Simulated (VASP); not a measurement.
# VOs (P-6m2) in VASP: a series of runs, part 2 of 2

VASP 6.6.1. The steps go on from the part before.

## 5. Single point, PBEsol, collinear spin, ferromagnetic start

Contents of INCAR:

```
  PREC = Accurate
  ENCUT = 520
  EDIFF = 1E-7
  ISMEAR = -1
  SIGMA = 0.05
  LREAL = F
  LASPH = T
  NELM = 100
  ALGO = Normal
  ISIF = 2
  LWAVE = F
  LCHARG = T
  ISPIN = 2
  MAGMOM = 1 2
  LORBIT = 11
  LMAXMIX = 4
  GGA = PS
  LELF = T
  LVHAR = T
```

Contents of KPOINTS:

```
regular mesh
0
Gamma
  8 8 5
```

Contents of POSCAR:

```
VOs
1.0
    2.7634120060      0.0000000000      0.0000000000
   -1.3817060030      2.3931849983      0.0000000000
    0.0000000000      0.0000000000      4.2580210000
Os V
1 1
Direct
    0.0000000000      0.0000000000      0.5000000000
    0.6666666667      0.3333333333      0.0000000000
```

Potentials or basis: VASP PAW PBE potentials, release 64 (Os, V_sv).

Command:

```console
$ cat potpaw_PBE.64/Os/POTCAR potpaw_PBE.64/V_sv/POTCAR > POTCAR
$ mpirun -np 1 vasp_std > vasp.out
```

OUTCAR:

```text
PREC = Accurate
   ENCUT = 520
   EDIFF = 1E-7
   ISMEAR = -1
   LREAL = F
   LASPH = T
   NELM = 100
   ISIF = 2
   ISPIN = 2
   LORBIT = 11
   GGA = PS

 ion  position               nearest neighbor table
   1  0.000  0.000  0.500-   2 2.66   2 2.66   2 2.66   2 2.66   2 2.66   2 2.66
   2  0.667  0.333  0.000-   1 2.66   1 2.66   1 2.66   1 2.66   1 2.66   1 2.66

  LATTYP: Found a hexagonal cell.
 ALAT       =     2.7634120060
 C/A-ratio  =     1.5408563728

  Lattice vectors:

 A1 = (   2.7634120060,   0.0000000000,   0.0000000000)
[... 1127 lines left out ...]
  external PRESSURE =     -95.5824830 kB  Pullay stress =       0.0000000 kB

 VOLUME and BASIS-vectors are now :
 -----------------------------------------------------------------------------
  energy-cutoff  :      520.00
  volume of cell :       28.16
      direct lattice vectors                 reciprocal lattice vectors
     2.763412006  0.000000000  0.000000000     0.361871483  0.208926598  0.000000000
    -1.381706003  2.393184998  0.000000000     0.000000000  0.417853196  0.000000000
     0.000000000  0.000000000  4.258021000     0.000000000  0.000000000  0.234850885

 POSITION                                       TOTAL-FORCE (eV/Angst)
 -----------------------------------------------------------------------------------
      0.00000      0.00000      2.12901         0.000000      0.000000      0.000000
      1.38171      0.79773      0.00000        -0.000000      0.000000      0.000000
 -----------------------------------------------------------------------------------
    total drift:                               -0.000000      0.000000      0.000000

  FREE ENERGIE OF THE ION-ELECTRON SYSTEM (eV)
  ---------------------------------------------------
  free  energy   TOTEN  =       -21.8405170762 eV

  energy  without entropy=      -21.8180837909  energy(sigma->0) =      -21.82930043

 total charge

# of ion       s       p       d       tot
------------------------------------------
    1        0.684   0.665   6.047   7.396
    2        2.321   6.230   3.059  11.610
--------------------------------------------------
tot          3.005   6.895   9.106  19.006

 magnetization (x)

# of ion       s       p       d       tot
------------------------------------------
    1       -0.002   0.016  -0.022  -0.008
    2        0.008   0.017   0.497   0.522
--------------------------------------------------
tot          0.005   0.033   0.475   0.513
```

stdout:

```text
POSCAR found type information on POSCAR OsV
 POSCAR found :  2 types and       2 ions
 scaLAPACK will be used
 -----------------------------------------------------------------------------
|                                                                             |
|                                                                             |
|     You enforced a specific xc type in the INCAR file but a different       |
|     I HOPE YOU KNOW WHAT YOU ARE DOING!                                     |
|                                                                             |
 -----------------------------------------------------------------------------

 LDA part: xc-table for (Slater+PW92), standard interpolation
 POSCAR, INCAR and KPOINTS ok, starting setup
 FFT: planning ... GRIDC
 FFT: planning ... GRID_SOFT
 FFT: planning ... GRID
 WAVECAR not read
 entering main loop
```

Run time: 14 s. Hardware: 1 thread of Intel Xeon 6975P-C (Granite Rapids), shared host; peak memory 0.17 GiB.

Results:

```
Free energy                                           : -21.8405 eV
Pressure                                              : -9.6 GPa
Band gap on the k mesh                                : none (metal or under the smearing width)
Net moment                                            : 0.59 μB per cell
Site moments                                          : Os -0.01; V +0.52 μB
Valence electrons inside the program's atomic spheres : Os 7.40; V 11.61
```

Stress tensor (GPa, compression positive):
```
 -8.42   0.00   0.00
  0.00  -8.42   0.00
  0.00   0.00 -11.84
```

Levels at points of the mesh, in eV from the Fermi level:
Spin up:
| k point | band 9 | band 10 | band 11 | band 12 | band 13 | band 14 |
| --- | --- | --- | --- | --- | --- | --- |
| (0.00, 0.00, 0.00) | -0.42 | -0.11 | -0.11 | 0.12 | 0.12 | 1.06 |
| (0.50, 0.00, 0.00) | -1.68 | -0.45 | 0.06 | 2.46 | 2.95 | 3.22 |
Spin down:
```csv
k point,band 8,band 9,band 10,band 11,band 12,band 13
"(0.00, 0.00, 0.00)",-1.97,-0.06,0.00,0.00,0.62,0.62
"(0.50, 0.00, 0.00)",-1.58,-1.45,-0.18,0.42,2.72,3.23
```

Caveat: the PAW data sets were made with another functional, which shifts forces and pressure a little. The run has no spin-orbit coupling, so splittings on Os are missing.

## 6. Single point, PBEsol, collinear spin, antiferromagnetic start

INCAR, as its differences from that of step 5:

```diff
@@ -13,3 +13,3 @@
   ISPIN = 2
-  MAGMOM = 1 2
+  MAGMOM = 1 -2
   LORBIT = 11
```

KPOINTS is that of step 5.

POSCAR is that of step 5.

Potentials or basis: VASP PAW PBE potentials, release 64 (Os, V_sv).

Command:

```console
$ cat potpaw_PBE.64/Os/POTCAR potpaw_PBE.64/V_sv/POTCAR > POTCAR
$ mpirun -np 1 vasp_std > vasp.out
```

It took 14 s on 1 thread of Intel Xeon 6975P-C (Granite Rapids), shared host; peak memory 0.17 GiB.

Results (log left out):

```
Free energy                                           : -21.8405 eV
Pressure                                              : -9.6 GPa
Band gap on the k mesh                                : none (metal or under the smearing width)
Net moment                                            : -0.59 μB per cell
Site moments                                          : Os +0.01; V -0.52 μB
Valence electrons inside the program's atomic spheres : Os 7.40; V 11.61
```

Stress tensor (GPa, compression positive):
```
 -8.42   0.00   0.00
  0.00  -8.42   0.00
  0.00   0.00 -11.85
```

Levels at points of the mesh, in eV from the Fermi level:
Spin up:
| k point | band 7 | band 8 | band 9 | band 10 | band 11 | band 12 | band 13 | band 14 |
| --- | --- | --- | --- | --- | --- | --- | --- | --- |
| (0.00, 0.00, 0.00) | -1.97 | -1.97 | -0.06 | 0.00 | 0.00 | 0.62 | 0.62 | 1.19 |
| (0.50, 0.00, 0.00) | -3.79 | -1.58 | -1.45 | -0.18 | 0.42 | 2.71 | 3.23 | 3.48 |
Spin down:
```tsv
k point	band 8	band 9	band 10	band 11	band 12	band 13	band 14	band 15
(0.00, 0.00, 0.00)	-1.99	-0.42	-0.11	-0.11	0.12	0.12	1.06	2.49
(0.50, 0.00, 0.00)	-1.71	-1.68	-0.45	0.06	2.46	2.95	3.22	4.25
```

Caveat: the PAW data sets were made with another functional, which shifts forces and pressure a little. The run has no spin-orbit coupling, so splittings on Os are missing.

## 7. The runs side by side

| spin | gap on the mesh (eV) | pressure (GPa) | moment (μB) |
| --- | --- | --- | --- |
| collinear, ferromagnetic start | none | -9.6 | 0.59 |
| collinear, antiferromagnetic start | none | -9.6 | 0.59 |
| off | none | -10.0 | - |

Alike in all rows: task single point; level PBEsol; potentials or basis VASP PAW PBE potentials, release 64 (Os, V_sv); cell as given; k mesh 8 × 8 × 5; cutoff (eV) 520; smearing fermi-dirac 0.05 eV.

Every run on the cell as given and a fine mesh finds a metal.

Caveats: the PAW data sets were made with another functional, which shifts forces and pressure a little.

Absolute energies hang on the potentials; compare differences alone.
